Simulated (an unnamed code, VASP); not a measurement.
# HfO2: VASP beside the unnamed code, part 2 of 2

Wanted: the spread between two codes on one cell, functional and k mesh. The cell is taken from a series of runs on this material, whose earlier steps may have relaxed, scaled, displaced or heated it; both programs get it as it stands.

VASP 6.6.1 and the unnamed code.

So far: Starting point; VASP: zone-centre phonons, LDA.

**2. VASP: zone-centre phonons, LDA (continued)**

Level of this step: LDA; plane waves and PAW (O, Hf_pv) (VASP).

Numbers of over 12 decimals in the logs are rounded to 6 here.

From OUTCAR (step 2):

```text
ion  position               nearest neighbor table
   1  0.250  0.250  0.250-   3 2.15   3 2.15   3 2.15   3 2.15
   2  0.750  0.750  0.750-   3 2.15   3 2.15   3 2.15   3 2.15
   3  0.000  0.000  0.000-   2 2.15   2 2.15   2 2.15   1 2.15   2 2.15   1 2.15   1 2.15   1 2.15

  LATTYP: Found a body centered tetragonal cell.
 ALAT       =     3.5013913785
 C/A-ratio  =     1.4343757118

 Subroutine GETGRP returns: Found 16 space group operations
 (whereof 16 operations were pure point group operations)

The static configuration has the point symmetry D_4h.

 Found     59 irreducible k-points:

   k-points           NKPTS =     59   k-points in BZ     NKDIM =     59   number of bands    NBANDS=     17

   dimension x,y,z NGX =    28 NGY =   28 NGZ =   28
   dimension x,y,z NGXF=    56 NGYF=   56 NGZF=   56

   ENCUT  =  600.0 eV  44.10 Ry    6.64 a.u.   7.04  7.04  6.99*2*pi/ulx,y,z

   NELECT =      22.0000    total number of electrons

 k-points in reciprocal lattice and weights: Automatic mesh
   0.00000000  0.00000000  0.00000000       0.002
   0.12500000 -0.00000000  0.00000000       0.016
   0.25000000 -0.00000000  0.00000000       0.016
   0.37500000 -0.00000000  0.00000000       0.016
   0.50000000 -0.00000000  0.00000000       0.008
   0.12500000  0.12500000  0.00000000       0.004
   0.25000000  0.12500000  0.00000000       0.016
   0.37500000  0.12500000  0.00000000       0.016
   0.50000000  0.12500000  0.00000000       0.016
[...]
-0.37500000  0.12500000  0.50000000       0.008
  -0.25000000  0.25000000  0.50000000       0.004

 average (electrostatic) potential at core
       1 -70.1992       2 -70.1992       3 -36.8822

  Total        0.6380754      0.6380754     -0.7405991      0.0000000      0.0000000      0.0000000
  in kB       33.2068505     33.2068505    -38.5424076      0.0000000      0.0000000      0.0000000
  external PRESSURE =       9.2904311 kB  Pullay stress =       0.0000000 kB

  energy-cutoff  :      600.00
  volume of cell :       30.79
      direct lattice vectors                 reciprocal lattice vectors
     0.000000000  2.475857587  2.511155375    -0.201950226  0.201950226  0.199111534
     2.475857587  0.000000000  2.511155375     0.201950226 -0.201950226  0.199111534
     2.475857587  2.475857587  0.000000000     0.201950226  0.201950226 -0.199111534

 POSITION                                       TOTAL-FORCE (eV/Angst)
 -----------------------------------------------------------------------------------
      1.23793      1.23793      1.25558        -0.000000     -0.000000      0.000000
      3.71379      3.71379      3.76673         0.000000      0.000000     -0.000000
      0.00000      0.00000      0.00000         0.000000      0.000000      0.000000
 -----------------------------------------------------------------------------------
    total drift:                                0.000000      0.000000      0.000000

 MACROSCOPIC STATIC DIELECTRIC TENSOR (including local field effects in DFT)
 ------------------------------------------------------
           5.301930     0.000000    -0.000000
           0.000000     5.301930     0.000000
           0.000000     0.000000     5.401105
 ------------------------------------------------------

 PIEZOELECTRIC TENSOR (including local field effects)  for field in x, y, z        (C/m^2)
          XX          YY          ZZ          XY          YZ          ZX
  --------------------------------------------------------------------------------
  x     0.00000     0.00000     0.00000     0.00000     0.00000     0.00000
  y     0.00000     0.00000     0.00000     0.00000     0.00000     0.00000
  z     0.00000     0.00000     0.00000     0.00000     0.00000     0.00000

 BORN EFFECTIVE CHARGES (including local field effects) (in |e|, cummulative output)
 ---------------------------------------------------------------------------------
 ion    1
    1    -2.76218     0.00000     0.00000
    2     0.00000    -2.76218     0.00000
    3     0.00000     0.00000    -2.81073
 ion    2
    1    -2.76218     0.00000     0.00000
    2     0.00000    -2.76218     0.00000
    3     0.00000     0.00000    -2.81073
 ion    3
    1     5.52436     0.00000     0.00000
    2     0.00000     5.52436     0.00000
    3     0.00000     0.00000     5.62146

 Eigenvectors and eigenvalues of the dynamical matrix
 ----------------------------------------------------

   1 f  =   18.523012 THz   116.383518 2PiTHz  617.861181 cm-1    76.604989 meV
             X         Y         Z           dx          dy          dz
      1.237929  1.237929  1.255578    -0.045112    0.705666   -0.000000
      3.713786  3.713786  3.766733     0.045112   -0.705666    0.000000
      0.000000  0.000000  0.000000     0.000000    0.000000    0.000000

   2 f  =   18.523012 THz   116.383518 2PiTHz  617.861181 cm-1    76.604989 meV
             X         Y         Z           dx          dy          dz
      1.237929  1.237929  1.255578    -0.705666   -0.045112    0.000000
      3.713786  3.713786  3.766733     0.705666    0.045112   -0.000000
      0.000000  0.000000  0.000000    -0.000000   -0.000000    0.000000

   3 f  =   17.772171 THz   111.665847 2PiTHz  592.815830 cm-1    73.499762 meV
             X         Y         Z           dx          dy          dz
      1.237929  1.237929  1.255578     0.000000    0.000000    0.707107
      3.713786  3.713786  3.766733    -0.000000   -0.000000   -0.707107
      0.000000  0.000000  0.000000     0.000000    0.000000    0.000000

   4 f  =    7.918968 THz    49.756342 2PiTHz  264.148331 cm-1    32.750204 meV
             X         Y         Z           dx          dy          dz
      1.237929  1.237929  1.255578     0.651300    0.000000   -0.000000
      3.713786  3.713786  3.766733     0.651300   -0.000000    0.000000
      0.000000  0.000000  0.000000    -0.389380    0.000000    0.000000

   5 f  =    7.918968 THz    49.756342 2PiTHz  264.148331 cm-1    32.750204 meV
             X         Y         Z           dx          dy          dz
      1.237929  1.237929  1.255578     0.000000    0.651300    0.000000
      3.713786  3.713786  3.766733     0.000000    0.651300    0.000000
      0.000000  0.000000  0.000000     0.000000   -0.389380   -0.000000

   6 f  =    7.859174 THz    49.380649 2PiTHz  262.153841 cm-1    32.502919 meV
             X         Y         Z           dx          dy          dz
      1.237929  1.237929  1.255578    -0.000000    0.000000   -0.651128
      3.713786  3.713786  3.766733    -0.000000    0.000000   -0.651128
      0.000000  0.000000  0.000000     0.000000   -0.000000    0.389955

   7 f/i=    0.000423 THz     0.002659 2PiTHz    0.014115 cm-1     0.001750 meV
             X         Y         Z           dx          dy          dz
      1.237929  1.237929  1.255578     0.000000   -0.000000    0.275740
      3.713786  3.713786  3.766733     0.000000   -0.000000    0.275740
      0.000000  0.000000  0.000000    -0.000000   -0.000000    0.920834

   8 f/i=    0.004517 THz     0.028382 2PiTHz    0.150674 cm-1     0.018681 meV
             X         Y         Z           dx          dy          dz
      1.237929  1.237929  1.255578    -0.275333    0.000000    0.000000
      3.713786  3.713786  3.766733    -0.275333    0.000000   -0.000000
      0.000000  0.000000  0.000000    -0.921077    0.000000    0.000000

   9 f/i=    0.004517 THz     0.028382 2PiTHz    0.150674 cm-1     0.018681 meV
             X         Y         Z           dx          dy          dz
      1.237929  1.237929  1.255578    -0.000000    0.275333    0.000000
      3.713786  3.713786  3.766733    -0.000000    0.275333    0.000000
      0.000000  0.000000  0.000000     0.000000    0.921077    0.000000

 MACROSCOPIC STATIC DIELECTRIC TENSOR IONIC CONTRIBUTION
 ------------------------------------------------------
          25.805753     0.000000    -0.000000
           0.000000    25.805753    -0.000000
          -0.000000    -0.000000    27.080574
 ------------------------------------------------------

 ELASTIC MODULI CONTR FROM IONIC RELAXATION (kBar)
 Direction    XX          YY          ZZ          XY          YZ          ZX
 --------------------------------------------------------------------------------
 XX           0.0000      0.0000      0.0000      0.0000      0.0000      0.0000
 YY           0.0000      0.0000      0.0000      0.0000      0.0000      0.0000
 ZZ           0.0000      0.0000      0.0000      0.0000      0.0000      0.0000
 XY           0.0000      0.0000      0.0000   -398.2126      0.0000      0.0000
 YZ           0.0000      0.0000      0.0000      0.0000   -399.7731      0.0000
 ZX           0.0000      0.0000      0.0000      0.0000      0.0000   -385.0148
 --------------------------------------------------------------------------------

 PIEZOELECTRIC TENSOR IONIC CONTR  for field in x, y, z        (C/m^2)
          XX          YY          ZZ          XY          YZ          ZX
  --------------------------------------------------------------------------------
  x     0.00000     0.00000     0.00000     0.00000     0.00000     0.00000
  y     0.00000     0.00000     0.00000    -0.00000    -0.00000    -0.00000
  z     0.00000     0.00000     0.00000     0.00000    -0.00000    -0.00000
```

**3. The unnamed code: zone-centre phonons, LDA**

The unnamed code runs on its PAW soft_1 files.

The same cell, functional (in two slightly different forms) and mesh now go to the unnamed code, which takes its cutoff from its data sets.

Input file input.yaml:

```yaml
crystal:
  lattice:
    - [0.0, 2.4758575873, 2.5111553753]
    - [2.4758575873, 0.0, 2.5111553753]
    - [2.4758575873, 2.4758575873, 0.0]
  atoms:
    - { symbol: O, position: [0.25, 0.25, 0.25] }
    - { symbol: O, position: [0.75, 0.75, 0.75] }
    - { symbol: Hf, position: [0.0, 0.0, 0.0] }
kpoints:
  mp_grid: { grid: [8, 8, 8] }
hamiltonian:
  xc: lda
  pseudopotentials: { kind: paw, paw: { folder: soft_1 }, xc_functional: pbe }
scf:
  occupations: { method: fixed }
output:
  eigenvalues: true
phonons:
  method: dfpt
  dielectric: true
  rigid_motions: translations
```

On the command line:

```
> dft run input.yaml --threads 8 --pin off --max-ram 20480MiB --backend cpu --events-out ev --progress --plain --runs-dir out
```

Output:

```text
Engine: dft, aarch64-unknown-linux-gnu
Pseudopotentials: kind: paw
Pseudopotential: O, paw, valence charge 6, recommended cutoff 420 eV (normal), soft_1/O.paw
Pseudopotential: Hf, paw, valence charge 26, recommended cutoff 420 eV (normal), soft_1/Hf.paw
Functional definition: SPW92
  exchange = slater_x
  correlation = pw_c
Crystal: 3 atoms, lattice volume = 30.786 Å³
Basis set: ecut = 420 eV, 609 PW (Γ), exchange–correlation on 48×48×48 points (8 copies of the dense FFT grid, shifted against one another)
Bands: 23, of which v1, the nominal top of the filled ones, is band 19 counted from 1 (18 counted from 0)
Symmetry: 16 space group operations
k-points: 260 of 512 (irreducible under 1 space group operation, time reversal used)
Non-local potential: O, projectors of the file, l = 0: 2, l = 1: 2, l = 2: 1
Non-local potential: Hf, projectors of the file, l = 0: 3, l = 1: 2, l = 2: 2, l = 3: 3
PAW form: soft (Blöchl's): semilocal exchange-correlation on the pseudo side does not see the compensation charge
PAW frozen core: O, regenerated for the run's functional, and the local potential with it (the file was generated under x = pbe(κ = 0.804, μ = 0.219515), c = pbe(β = 0.066725))
PAW frozen core: Hf, regenerated for the run's functional, and the local potential with it (the file was generated under x = pbe(κ = 0.804, μ = 0.219515), c = pbe(β = 0.066725))
PAW one-centre angular grid: O, 110 points (default); XC on 64 Gauss nodes
PAW one-centre angular grid: Hf, 590 points (default); XC on 64 Gauss nodes
Initial density: superposition of atomic densities (chi_scale 0.1, normalization cell, long waves kept (reshape's long-wave potential 0.00 eV rms))
Initial wavefunctions: pseudopotential atomic-orbital guess
Functional: x = slater, c = lda
SCF iter   1: F=—  HF=-16594.304832 eV  |F-HF|=—  |Δ(HF+E_count)|=         —  Δρ=9.08e-2  dr2=1.95e0  ethr=3.10e-3  ⟨swp⟩=4.0  Hψ=19806  notcnv=0  defer=491
preconditioner: auto → none  [insulator: Δε(μ)=3.018 eV  Ē_g=19.507 eV  n_scr=14 (ndim 8)  ℏωp=40.2 eV  f_vac=0.000  ε∞_Penn≈5.2]
SCF iter   2: F=—  HF=-16593.702183 eV  |F-HF|=—  |Δ(HF+E_count)|=   6.03e-1  Δρ=3.54e-2  dr2=3.19e-1  ethr=3.10e-3  ⟨swp⟩=2.4  Hψ=14065  notcnv=0  defer=471
SCF iter   3: F=—  HF=-16593.627972 eV  |F-HF|=—  |Δ(HF+E_count)|=   7.42e-2  Δρ=2.57e-2  dr2=1.12e-1  ethr=8.38e-4  ⟨swp⟩=2.0  Hψ=10407  notcnv=0  defer=520
SCF iter   4: F=—  HF=-16593.604175 eV  |F-HF|=—  |Δ(HF+E_count)|=   2.38e-2  Δρ=5.52e-3  dr2=4.59e-3  ethr=2.96e-4  ⟨swp⟩=2.5  Hψ=11862  notcnv=0  defer=520
SCF iter   5: F=—  HF=-16593.606340 eV  |F-HF|=—  |Δ(HF+E_count)|=   2.16e-3  Δρ=2.64e-3  dr2=7.05e-4  ethr=1.21e-5  ⟨swp⟩=2.0  Hψ=12097  notcnv=0  defer=520
SCF iter   6: F=—  HF=-16593.606660 eV  |F-HF|=—  |Δ(HF+E_count)|=   3.20e-4  Δρ=2.29e-4  dr2=5.00e-6  ethr=1.86e-6  ⟨swp⟩=2.0  Hψ=9883  notcnv=0  defer=517
SCF iter   7: F=—  HF=-16593.606660 eV  |F-HF|=—  |Δ(HF+E_count)|=   2.09e-7  Δρ=1.22e-5  dr2=2.82e-8  ethr=1.32e-8  ⟨swp⟩=2.1  Hψ=10088  notcnv=0  defer=1
SCF iter   8: F=—  HF=-16593.606661 eV  |F-HF|=—  |Δ(HF+E_count)|=   1.04e-6  Δρ=2.23e-6  dr2=7.38e-10  ethr=7.43e-11  ⟨swp⟩=2.4  Hψ=10996  notcnv=0
SCF iter   9: F=-16593.606661 eV  HF=-16593.606661 eV  |F-HF|=8.00e-11  |Δ(HF+E_count)|=  1.35e-10  Δρ=4.39e-7  dr2=4.91e-11  ethr=1.00e-12  ⟨swp⟩=8.8  Hψ=41897  notcnv=0
SCF 1 converged in 9 iterations: F = -16593.606661 eV  dr2 = 4.91e-11
  greatest PAW one-centre occupation: 0.999 electrons in one spin orbital (limit 2), on the Hf atom at site 2 (counted from 0), in its partial waves of l = 3
NSCF: frozen V_eff on 3 k-points
DFPT response loops at Γ: preconditioner auto → none (the input reference at scf.mixing.eps_inf says where Resta's filter doesn't serve); β = 0.50; Broyden in place of MSR1
SCF converged after 9 iterations
Free energy (F): -16593.606661 eV
Harris-Foulkes:  -16593.606661 eV  (|F-HF|=8.00e-11)
Internal energy: -16593.606661 eV  (E = F + TS)
E sigma→0 (E₀):  -16593.606661 eV
Fermi energy:    15.600796 eV
--- Per-component energies (eV) ---
  E_band       = 37.768820
  E_kinetic    = 745.495013
  E_local      = -6824.696593  (includes V_loc(G=0)·N_el)
  E_nonlocal   = 187.745079
  E_hartree    = 3264.115905
  E_xc         = -406.327217
  E_vxc        = -437.588327  (∫ρ·V_xc dr)
  E_paw        = -7761.762478  (= ΣΔE_a)
  E_vpaw       = -161.420595  (= ΣTr[D̂ρ^β])
  E_aug_tail   = 0.001699  (compensation charges beyond the density's cutoff)
  E_ewald      = -5800.828999
  E_core_change = 2.650931  (= ΣΔE_core)
  E_smearing   = -0.000000  (= −TS)
  E_closure    = 0.000000  (closes the sum)
  Σ components = -16593.606661   (vs F -16593.606661, Δ=0.00e0)
--- Band table (eV; the first three rows and the last of 260) ---
  k-point 0: bands = [... 15 lower, 9.7279, 14.7624, 14.9559, 14.9559, 19.2450, 19.4238, 21.6069, 26.5916]
  k-point 1: bands = [... 15 lower, 10.2160, 14.3708, 14.5614, 14.6287, 19.5970, 19.7475, 22.2026, 25.8023]
  k-point 2: bands = [... 15 lower, 11.3316, 13.4705, 13.9707, 14.0500, 20.1302, 20.2006, 22.7589, 25.2234]
  k-point 259: bands = [... 15 lower, 12.3080, 12.6693, 13.6213, 13.6352, 20.1198, 20.1865, 23.0000, 24.4686]
--- Phonons (Γ-DFPT): 4 representative perturbations + reference, on 260 of 512 k-points (Σ response iterations 16) ---
  k mesh reduced under 1 symmetry operation, with k and −k counted as one. Each operation leaves every solved perturbation unchanged. A smaller set is not considered because the run solves the response to a homogeneous field
  ASR residual: 1.635e-4 → 0.000e0 eV/Å²; symmetrization residual: 1.459e-6 eV/Å²
  ASR residual per site (eV/Å²): 9.38e-6 9.38e-6 1.63e-4
  Γ frequencies (cm⁻¹): 0.00 0.00 0.00 263.24 264.89 264.89 594.69 618.87 618.87
  ε∞ (high-frequency dielectric tensor):
        5.360215     0.000000     0.000000
        0.000000     5.360215     0.000000
        0.000000     0.000000     5.461347
  ε⁰ (static dielectric tensor: ions relaxed, cell fixed):
       31.359358     0.000000    -0.000000
        0.000000    31.359358    -0.000000
       -0.000000    -0.000000    32.748221
  ε⁰ − ε∞ (ionic part):
       25.999143     0.000000    -0.000000
        0.000000    25.999143    -0.000000
       -0.000000    -0.000000    27.286874
  softest optical mode at Γ: 263.24 cm⁻¹; the repairs (sum rule, projections) moved no ω² at Γ by more than (0.69 cm⁻¹)²
  Born effective charges Z* (e; rows j = field, columns β = displacement):
    site 0:
        -2.78254    0.00000    0.00000
         0.00000   -2.78254    0.00000
         0.00000    0.00000   -2.83283
    site 1:
        -2.78254    0.00000    0.00000
         0.00000   -2.78254    0.00000
         0.00000    0.00000   -2.83283
    site 2:
         5.56508    0.00000    0.00000
         0.00000    5.56508    0.00000
         0.00000   -0.00000    5.66566
  Z* charge neutrality: 2.451e-5 e pre-enforcement
  k-mesh period / interband length: 28.2 Å / 1.36 Å = 20.76 at k = (0.0000, 0.0000, 0.0000), direct gap 4.289 eV — 14 or more, which is no proof of convergence
  optical modes at Γ without the LO–TO term, one row a degenerate level:
      ω (cm⁻¹)  modes    IR ((D/Å)²/amu)
        263.24      1            27.2933
        264.89      2            52.6655
        594.69      1             0.0000
        618.87      2             0.0000
  optical modes at Γ + LO–TO along q̂ = [1.0000, 0.0000, 0.0000]:
      ω (cm⁻¹)  modes    IR ((D/Å)²/amu)
        263.24      1            27.2933
        264.89      1            26.3328
[...]
optical modes at Γ + LO–TO along q̂ = [0.0000, 1.0000, 0.0000]:
      ω (cm⁻¹)  modes    IR ((D/Å)²/amu)
[...]
264.89      1            26.3328
        594.69      1             0.0000
        618.87      2             0.0000
        640.71      1            26.3328
  optical modes at Γ + LO–TO along q̂ = [0.0000, 0.0000, 1.0000]:
      ω (cm⁻¹)  modes    IR ((D/Å)²/amu)
        264.89      2            52.6655
        594.69      1             0.0000
        618.87      2             0.0000
        644.61      1            27.2933
```

Wall time 44 s (8 threads of Arm Neoverse N1, shared host); peak memory 1 GiB.

**4. Comparison**

Known differences besides the potentials themselves: the two LDA forms differ slightly; fixed occupations in the unnamed code, narrow Gaussian smearing in VASP; the data sets hold 38 valence electrons in the unnamed code (on its PAW soft_1 files) and 22 in VASP; the cutoff is 420 eV in the unnamed code and 600 eV in VASP; VASP's log shows a relativistic correction to its local exchange, the unnamed code's none. Total energies have different zeros and are not compared.

The two programs side by side:

```csv
quantity,unnamed code,VASP,difference
ε∞ xx,5.36,5.30,+1.10 %
ε∞ yy,5.36,5.30,+1.10 %
ε∞ zz,5.46,5.40,+1.11 %
Born charge of O1 (mean of the diagonal) (e),-2.80,-2.78,-0.02
Born charge of Hf3 (mean of the diagonal) (e),5.60,5.56,+0.04
optical mode 1 (cm⁻¹),263.2,262.2,+0.41 %
optical mode 2 to 3 (cm⁻¹),264.9,264.1,+0.28 %
optical mode 4 (cm⁻¹),594.7,592.8,+0.32 %
optical mode 5 to 6 (cm⁻¹),618.9,617.9,+0.16 %
```

Modes are paired by rising frequency, not by their patterns, so a pair may set unlike modes beside each other; they are those without the splitting of longitudinal modes.

**5. Outcome**

| Quantity | Value |
| --- | --- |
| r.m.s. difference of the optical zone-centre modes, each program's sorted by frequency (zone-centre phonons, LDA) | 1.1 cm⁻¹ |
| difference in ε∞ zz (zone-centre phonons, LDA) | +1.1 % |

What this shows: The r.m.s. difference of the optical zone-centre modes, each program's sorted by frequency is 1.1 cm⁻¹ (zone-centre phonons, LDA). The data sets hold unlike numbers of valence electrons (38 in the unnamed code and 22 in VASP), so part of the differences may come from the potentials. Among the rows given in per cent, the largest difference of the zone-centre phonons, LDA pair is in ε∞ zz, +1.1 %. Such differences can come from data sets, numerical settings and the points named under the comparisons, not from the functional's error against experiment.

[Lines on the potential files, build, host, timing and source positions are cut from VASP's logs without a mark.]

[Logs are printed without paths, hosts, clocks, repeated set-up lines and the standing remarks that a program may print on its own settings, such as how far it seeks lower states.]

[Hosts, paths, dates, database ids (printed as entryN), source tags and the programs' standing remarks are cut or masked in the printed files.]

[VASP runs that did not converge can be left out without a line of their own.]
